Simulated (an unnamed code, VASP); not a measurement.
**Al3Pd in VASP and in the unnamed code**

The input INCAR:

```
SYSTEM = Al3Pd
  PREC = Accurate
  ENCUT = 520
  EDIFF = 1E-6
  ISMEAR = 1
  SIGMA = 0.1
  LREAL = .FALSE.
  LASPH = .TRUE.
  NELM = 100
  ALGO = Normal
  ISIF = 2
  LWAVE = .FALSE.
  LCHARG = .FALSE.
  GGA = PS
  NBANDS = 18
```

KPOINTS

```
regular mesh
0
G
  4 4 4
  0 0 0
```

POSCAR

```
Al3Pd
1.0
    3.9022800000      0.0268200000     -0.0140200000
    0.0268200000      3.9178300000      0.0067400000
   -0.0140200000      0.0067400000      3.9476800000
Al Pd
3 1
Direct
    0.9833800000      0.4810900000      0.4730200000
    0.4706800000      0.9964500000      0.5086200000
    0.5170948812      0.5611851223      0.9528011591
    0.0111900000      0.9991600000      0.0361700000
```

Input for the unnamed code:

```yaml
crystal:
  lattice:
    - [3.90228, 0.02682, -0.01402]
    - [0.02682, 3.91783, 0.00674]
    - [-0.01402, 0.00674, 3.94768]
  atoms:
    - { symbol: Al, position: [0.98338, 0.48109, 0.47302] }
    - { symbol: Al, position: [0.47068, 0.99645, 0.50862] }
    - { symbol: Al, position: [0.5170948812155617, 0.561185122344053, 0.9528011591390496] }
    - { symbol: Pd, position: [0.01119, 0.99916, 0.03617] }
basis:
  ecutwfc: 540.0
  xc_grid: 2
kpoints:
  mp_grid:
    grid: [4, 4, 4]
hamiltonian:
  xc: pbesol
scf:
  convergence:
    dr2_threshold: 1.0e-09
  occupations:
    method: methfessel_paxton
    width: 0.1
output:
  forces: true
  stress: true
```

The cell comes from a database or a generator and needn't be the stable form of this composition.

Alike in both runs: task single point; functional PBEsol; k mesh 4 × 4 × 4; occupations methfessel-paxton of order 1, width 0.1 eV; no spin polarisation.

```csv
,VASP,unnamed code
version,VASP 6.6.1,unnamed code
potentials or method,"VASP PAW PBE potentials, release 64 (Al, Pd)","plane waves, PAW"
plane-wave cutoff (eV),520,540
valence electrons in the cell,19,27
```

```tsv
	VASP	unnamed code	unnamed code less VASP
pressure (GPa)	4.3	4.2	-0.08
largest component of the traceless stress (GPa)	2.74	2.73	-0.008
rms of the force components (eV/Å)	0.675	0.671	-0.0044
```

Atom by atom the forces differ by 0.005 eV/Å (rms over components). The two sets of potentials don't hold the same shells in valence. The unnamed code warned: «stress_scf_threshold_loose».

Caveats: the k mesh is coarse (spacing up to 0.40 Å⁻¹), so the values aren't converged; the PAW data sets were made with another functional, which shifts forces and pressure a little (VASP).
